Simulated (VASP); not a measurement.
# Be2C (I4/mmm) in VASP: single point with LDA

Aim: the single point of Be2C with LDA.

All numbers are computed with VASP 6.6.1; they aren't measurements. Logs are shortened: lines on timing, memory, paths and dates and some standing lists are left out, and cuts for length are marked.

### 1 The cell of the first run

Symmetry: I4/mmm, No. 139, tetragonal system. The conventional cell has a = 3.062 Å, b = 3.062 Å, c = 4.352 Å, α = 90.00°, β = 90.00°, γ = 90.00°. Within 2.5 Å of Be (site symmetry -4m2) lie 4 C at 1.88 Å and 6 Be at 2.17 to 2.18 Å. Within 2.5 Å of C (site symmetry 4/mmm) lie 8 Be at 1.88 Å.

### 2 Single point, LDA (strain zz of +0.005)

Contents of INCAR:

```
SYSTEM = Be2C
ALGO = Normal ; EDIFF = 1E-6
ENCUT = 600 ; GGA = CA
GGA_COMPAT = .FALSE. ; ISIF = 2
ISMEAR = 0 ; LASPH = .TRUE.
LCHARG = .FALSE. ; LREAL = .FALSE.
LWAVE = .FALSE. ; NBANDS = 11
NELM = 120 ; PREC = Accurate
SIGMA = 0.01
```

Contents of KPOINTS:

```
k-points
0
G
  8 8 8
  0 0 0
```

Contents of POSCAR:

```
Be2C
1.0
    0.0000000000      2.1650000000      2.1758250000
    2.1650000000      0.0000000000      2.1758250000
    2.1650000000      2.1650000000      0.0000000000
Be C
2 1
Direct
    0.2500000000      0.2500000000      0.2500000000
    0.7500000000      0.7500000000      0.7500000000
    0.0000000000      0.0000000000      0.0000000000
```

Potentials or basis: VASP PAW LDA potentials, release 64 (Be, C).

Started as:

```
cat potpaw_LDA.64/Be/POTCAR potpaw_LDA.64/C/POTCAR > POTCAR
mpirun -np 1 vasp_std > vasp.out
```

OUTCAR:

```text
SYSTEM = Be2C
   EDIFF = 1E-6
   ENCUT = 600
   GGA = CA
   ISIF = 2
   ISMEAR = 0
   LASPH = .TRUE.
   LREAL = .FALSE.
   NELM = 120
   PREC = Accurate

 ion  position               nearest neighbor table
   1  0.250  0.250  0.250-   3 1.88   3 1.88   3 1.88   3 1.88   2 2.17   2 2.17   2 2.17   2 2.17
                             2 2.18   2 2.18
   2  0.750  0.750  0.750-   3 1.88   3 1.88   3 1.88   3 1.88   1 2.17   1 2.17   1 2.17   1 2.17
                             1 2.18   1 2.18
   3  0.000  0.000  0.000-   2 1.88   2 1.88   2 1.88   1 1.88   2 1.88   1 1.88   1 1.88   1 1.88

  LATTYP: Found a body centered tetragonal cell.
 ALAT       =     3.0617723625
 C/A-ratio  =     1.4212846302

  Lattice vectors:

 A1 = (  -2.1650000000,   0.0000000000,   2.1758250000)
 A2 = (   2.1650000000,   0.0000000000,   2.1758250000)
 A3 = (   0.0000000000,   2.1650000000,  -2.1758250000)

Analysis of symmetry for initial positions (statically):
=====================================================================
 Subroutine PRICEL returns:
 Original cell was already a primitive cell.

 Routine SETGRP: Setting up the symmetry group for a
 body centered tetragonal supercell.

 Subroutine GETGRP returns: Found 16 space group operations
 (whereof 16 operations were pure point group operations)
 out of a pool of 16 trial point group operations.

The static configuration has the point symmetry D_4h.

Analysis of symmetry for dynamics (positions and initial velocities):
=====================================================================
 Subroutine PRICEL returns:
 Original cell was already a primitive cell.

 Routine SETGRP: Setting up the symmetry group for a
 body centered tetragonal supercell.

 Subroutine GETGRP returns: Found 16 space group operations
 (whereof 16 operations were pure point group operations)
 out of a pool of 16 trial point group operations.

The dynamic configuration has the point symmetry D_4h.

 Subroutine INISYM returns: Found 16 space group operations
 (whereof 16 operations are pure point group operations),
 and found     1 'primitive' translations

----------------------------------------------------------------------------------------

                                     Primitive cell

  volume of cell :      20.3972

  direct lattice vectors                    reciprocal lattice vectors
     0.000000000  2.165000000  2.175825000    -0.230946882  0.230946882  0.229797893
     2.165000000  0.000000000  2.175825000     0.230946882 -0.230946882  0.229797893
     2.165000000  2.165000000  0.000000000     0.230946882  0.230946882 -0.229797893

  length of vectors
     3.069436338  3.069436338  3.061772363     0.399349466  0.399349466  0.399349466

  position of ions in fractional coordinates (direct lattice)
     0.250000000  0.250000000  0.250000000
     0.750000000  0.750000000  0.750000000
     0.000000000  0.000000000  0.000000000

  ion indices of the primitive-cell ions
   primitive index   ion index
                 1           1
                 2           2
                 3           3

----------------------------------------------------------------------------------------

 KPOINTS: k-points

Automatic generation of k-mesh.
 Grid dimensions read from file:
 generate k-points for:    8    8    8

 Generating k-lattice:

  Cartesian coordinates                     Fractional coordinates (reciprocal lattice)
    -0.028868360  0.028868360  0.028724737     0.125000000 -0.000000000  0.000000000
     0.028868360 -0.028868360  0.028724737    -0.000000000  0.125000000  0.000000000
     0.028868360  0.028868360 -0.028724737     0.000000000  0.000000000  0.125000000

  Length of vectors
     0.049918683  0.049918683  0.049918683

  Shift w.r.t. Gamma in fractional coordinates (k-lattice)
     0.000000000  0.000000000  0.000000000

 Subroutine IBZKPT returns following result:
 ===========================================

 Found     59 irreducible k-points:

 Following reciprocal coordinates:
            Coordinates               Weight
  0.000000  0.000000  0.000000      1.000000
  0.125000  0.000000  0.000000      8.000000
  0.250000  0.000000  0.000000      8.000000
  0.375000 -0.000000  0.000000      8.000000
  0.500000  0.000000  0.000000      4.000000
  0.125000  0.125000  0.000000      2.000000
[... 16 lines left out ...]
  0.250000  0.000000  0.125000     16.000000
  0.375000 -0.000000  0.125000     16.000000
 [... further k-points ...]
   k-points           NKPTS =     59   k-points in BZ     NKDIM =     59   number of bands    NBANDS=     11
   number of dos      NEDOS =    301   number of ions     NIONS =      3
   total plane-waves  NPLWV =  18816
   dimension x,y,z NGX =    28 NGY =   28 NGZ =   24
   dimension x,y,z NGXF=    56 NGYF=   56 NGZF=   48
   ions per type =               2   1
   NGX,Y,Z   is equivalent  to a cutoff of  15.17, 15.17, 13.03 a.u.
   NGXF,Y,Z  is equivalent  to a cutoff of  30.33, 30.33, 26.06 a.u.
 SYSTEM =  Be2C
   PREC   = accura    normal or accurate (medium, high low for compatibility)
   ISTART =      0    job   : 0-new  1-cont  2-samecut
   ICHARG =      2    charge: 1-file 2-atom 10-const
   ISPIN  =      1    spin polarized calculation?
   LNONCOLLINEAR =      F non collinear calculations
   LSORBIT =      F    spin-orbit coupling
   LASPH  =      T    aspherical Exc in radial PAW
   ENCUT  =  600.0 eV  44.10 Ry    6.64 a.u.   6.13  6.13  6.12*2*pi/ulx,y,z
   NELM   =    120;   NELMIN=  2; NELMDL= -5     # of ELM steps
   EDIFF  = 0.1E-05   stopping-criterion for ELM
   LREAL  =      F    real-space projection
   EDIFFG = 0.1E-04   stopping-criterion for IOM
   NSW    =      0    number of steps for IOM
   IBRION =     -1    ionic relax: 0-MD 1-quasi-New 2-CG
   NFREE  =      0    steps in history (QN), initial steepest desc. (CG)
   ISIF   =      2    stress and relaxation
   ISYM   =      2    0-nonsym 1-usesym 2-fastsym
   POTIM  = 0.5000    time-step for ionic-motion
   TEBEG  =    0.0;   TEEND  =   0.0 temperature during run
   PSTRESS=    0.0 pullay stress
   NELECT =       8.0000    total number of electrons
   NUPDOWN=      -1.0000    fix difference up-down
   EMIN   =  10.00;   EMAX   =-10.00  energy-range for DOS
   EFERMI =   0.00;   METHOD = LEGACY
   ISMEAR =     0;   SIGMA  =   0.01  broadening in eV -4-tet -1-fermi 0-gaus
   EFERMI_NEDOS =   21; number of points for ismear=-14 and -15
   IALGO  =     38    algorithm
   IMIX   =      4    mixing-type and parameters
     AMIX     =   0.40;   BMIX     =  1.00
     AMIX_MAG =   1.60;   BMIX_MAG =  1.00
  volume/ion in A,a.u.               =       6.80        45.88
  Fermi-wavevector in a.u.,A,eV,Ry     =   1.198344  2.264542 19.538358  1.436029
  Thomas-Fermi vector in A             =   2.334236
   LORBIT       =      0    0 simple, 1 ext, 2 COOP (PROOUT), +10 PAW based schemes
   GGA     = CA    functional components
   LHFCALC =     F    Hartree Fock is set to
   AEXX    =    0.0000 exact exchange contribution
   IVDW    =     0    specifies the selected vdW correction
   LEPSILON=     F    determine dielectric tensor
   LRPA    =     F    only Hartree local field effects (RPA)
 non-spin polarized calculation
 Gauss-broadening in eV      SIGMA  =   0.01
  energy-cutoff  :      600.00
  volume of cell :       20.40
 maximum number of plane-waves:       700
 NGX is ok and might be reduce to    28
   NGX = 13   NGY = 13   NGZ = 13

 number of electron       8.0000000 magnetization

 Free energy of the ion-electron system (eV)
  ---------------------------------------------------
  ext. energy  EPLUGINS =         0.00000000
  ---------------------------------------------------
  free energy    TOTEN  =       -19.40559878 eV

  energy without entropy =      -19.40559878  energy(sigma->0) =      -19.40559878

 E-fermi :   7.5576     XC(G=0): -11.5036

 val. band max:        7.4887077606   @ k =   0.0000   0.0000   0.0000
 cond. band min:       8.6258625963   @ k =   0.5000   0.0000   0.5000
 fundamental gap:      1.1371548357
 Fermi energy:         7.5575610388

 k-point     1 :       0.0000    0.0000    0.0000
  band No.  band energies     occupation
      1      -7.3518      2.00000
      2       7.4458      2.00000
      3       7.4887      2.00000
      4       7.4887      2.00000
      5      11.4646      0.00000
      6      11.4646      0.00000
      7      11.5376      0.00000
      8      14.2824      0.00000
      9      20.3240      0.00000
     10      20.5170      0.00000
     11      20.5170      0.00000

 k-point     2 :       0.1250    0.0000    0.0000
  band No.  band energies     occupation
      1      -7.1058      2.00000
      2       5.6122      2.00000
      3       7.0117      2.00000
      4       7.0441      2.00000
      5      12.1108      0.00000
      6      12.1447      0.00000
      7      12.6231      0.00000
      8      14.8126      0.00000
      9      19.0926      0.00000
     10      19.1918      0.00000
     11      21.0803      0.00000

 k-point     3 :       0.2500    0.0000    0.0000
  band No.  band energies     occupation
      1      -6.3838      2.00000
      2       2.6932      2.00000
      3       6.2827      2.00000
      4       6.3271      2.00000
      5      12.8327      0.00000
      6      12.8491      0.00000
      7      13.6499      0.00000
      8      15.9809      0.00000
      9      18.6444      0.00000
     10      18.6540      0.00000
     11      22.6175      0.00000
[... 267 lines left out ...]
 k-point    23 :       0.2500    0.0000    0.1250
  band No.  band energies     occupation
      1      -6.4615      2.00000
      2       3.6925      2.00000
      3       5.3188      2.00000
      4       6.1916      2.00000
      5      12.3022      0.00000
      6      13.7063      0.00000
      7      14.1463      0.00000
      8      14.4414      0.00000
      9      18.3150      0.00000
     10      21.0965      0.00000
     11      22.6242      0.00000

 k-point    24 :       0.3750   -0.0000    0.1250
  band No.  band energies     occupation
      1      -5.4810      2.00000
      2       1.0540      2.00000
      3       4.9011      2.00000
      4       5.4823      2.00000
      5      12.1818      0.00000
      6      14.1367      0.00000
      7      14.8383      0.00000
      8      15.5875      0.00000
      9      19.2625      0.00000
     10      21.7515      0.00000
     11      23.9073      0.00000

 [... further k-points ...]
[... 5 lines left out ...]
  --------------------------------------------------------------------------------------
  -------------------------------------------------------------------------------------
  Total       -1.0482465     -1.0482465     -1.3971637      0.0000000     -0.0000000     -0.0000000
  in kB      -82.3387420    -82.3387420   -109.7458551      0.0000000     -0.0000000     -0.0000000
  external PRESSURE =     -91.4744464 kB  Pullay stress =       0.0000000 kB

 VOLUME and BASIS-vectors are now :
 -----------------------------------------------------------------------------
  energy-cutoff  :      600.00
  volume of cell :       20.40
      direct lattice vectors                 reciprocal lattice vectors
     0.000000000  2.165000000  2.175825000    -0.230946882  0.230946882  0.229797893
     2.165000000  0.000000000  2.175825000     0.230946882 -0.230946882  0.229797893
     2.165000000  2.165000000  0.000000000     0.230946882  0.230946882 -0.229797893

 POSITION                                       TOTAL-FORCE (eV/Angst)
 -----------------------------------------------------------------------------------
      1.08250      1.08250      1.08791         0.000000      0.000000     -0.000000
      3.24750      3.24750      3.26374        -0.000000     -0.000000      0.000000
      0.00000      0.00000      0.00000         0.000000      0.000000     -0.000000
 -----------------------------------------------------------------------------------
    total drift:                               -0.000000     -0.000000      0.000000

  FREE ENERGIE OF THE ION-ELECTRON SYSTEM (eV)
  ---------------------------------------------------
  free  energy   TOTEN  =       -19.4055987848 eV

  energy  without entropy=      -19.4055987848  energy(sigma->0) =      -19.40559878
```

Run time: 25 s. Hardware: 1 thread of AMD EPYC 7R43 (Zen 3), shared host; peak memory 0.1 GiB.

What came out:

| Property | Result |
| --- | --- |
| Free energy | -19.4056 eV |
| Pressure | -9.1 GPa |
| Band gap on the k mesh | 1.14 eV (least direct gap 3.98 eV) |

Stress tensor (GPa, compression positive):
```
 -8.23   0.00   0.00
  0.00  -8.23   0.00
  0.00   0.00 -10.97
```

Levels at points of the mesh, in eV from the valence-band top:
| k point | band 1 | band 2 | band 3 | band 4 | band 5 | band 6 | band 7 | band 8 |
| --- | --- | --- | --- | --- | --- | --- | --- | --- |
| (0.00, 0.00, 0.00) | -14.84 | -0.04 | 0.00 | 0.00 | 3.98 | 3.98 | 4.05 | 6.79 |
| (0.50, 0.00, 0.00) | -11.99 | -8.67 | -1.88 | -1.82 | 4.87 | 4.93 | 7.05 | 9.67 |
| (0.50, 0.50, 0.00) | -11.29 | -6.73 | -4.70 | -4.70 | 1.21 | 5.81 | 13.00 | 13.00 |
| (0.50, 0.00, 0.50) | -11.25 | -6.67 | -4.76 | -4.74 | 1.14 | 5.72 | 12.94 | 13.10 |

Caveat: the cell differs from its parent crystal (strain zz of +0.005); the cell stands under tension. A k mesh can miss the band edges.
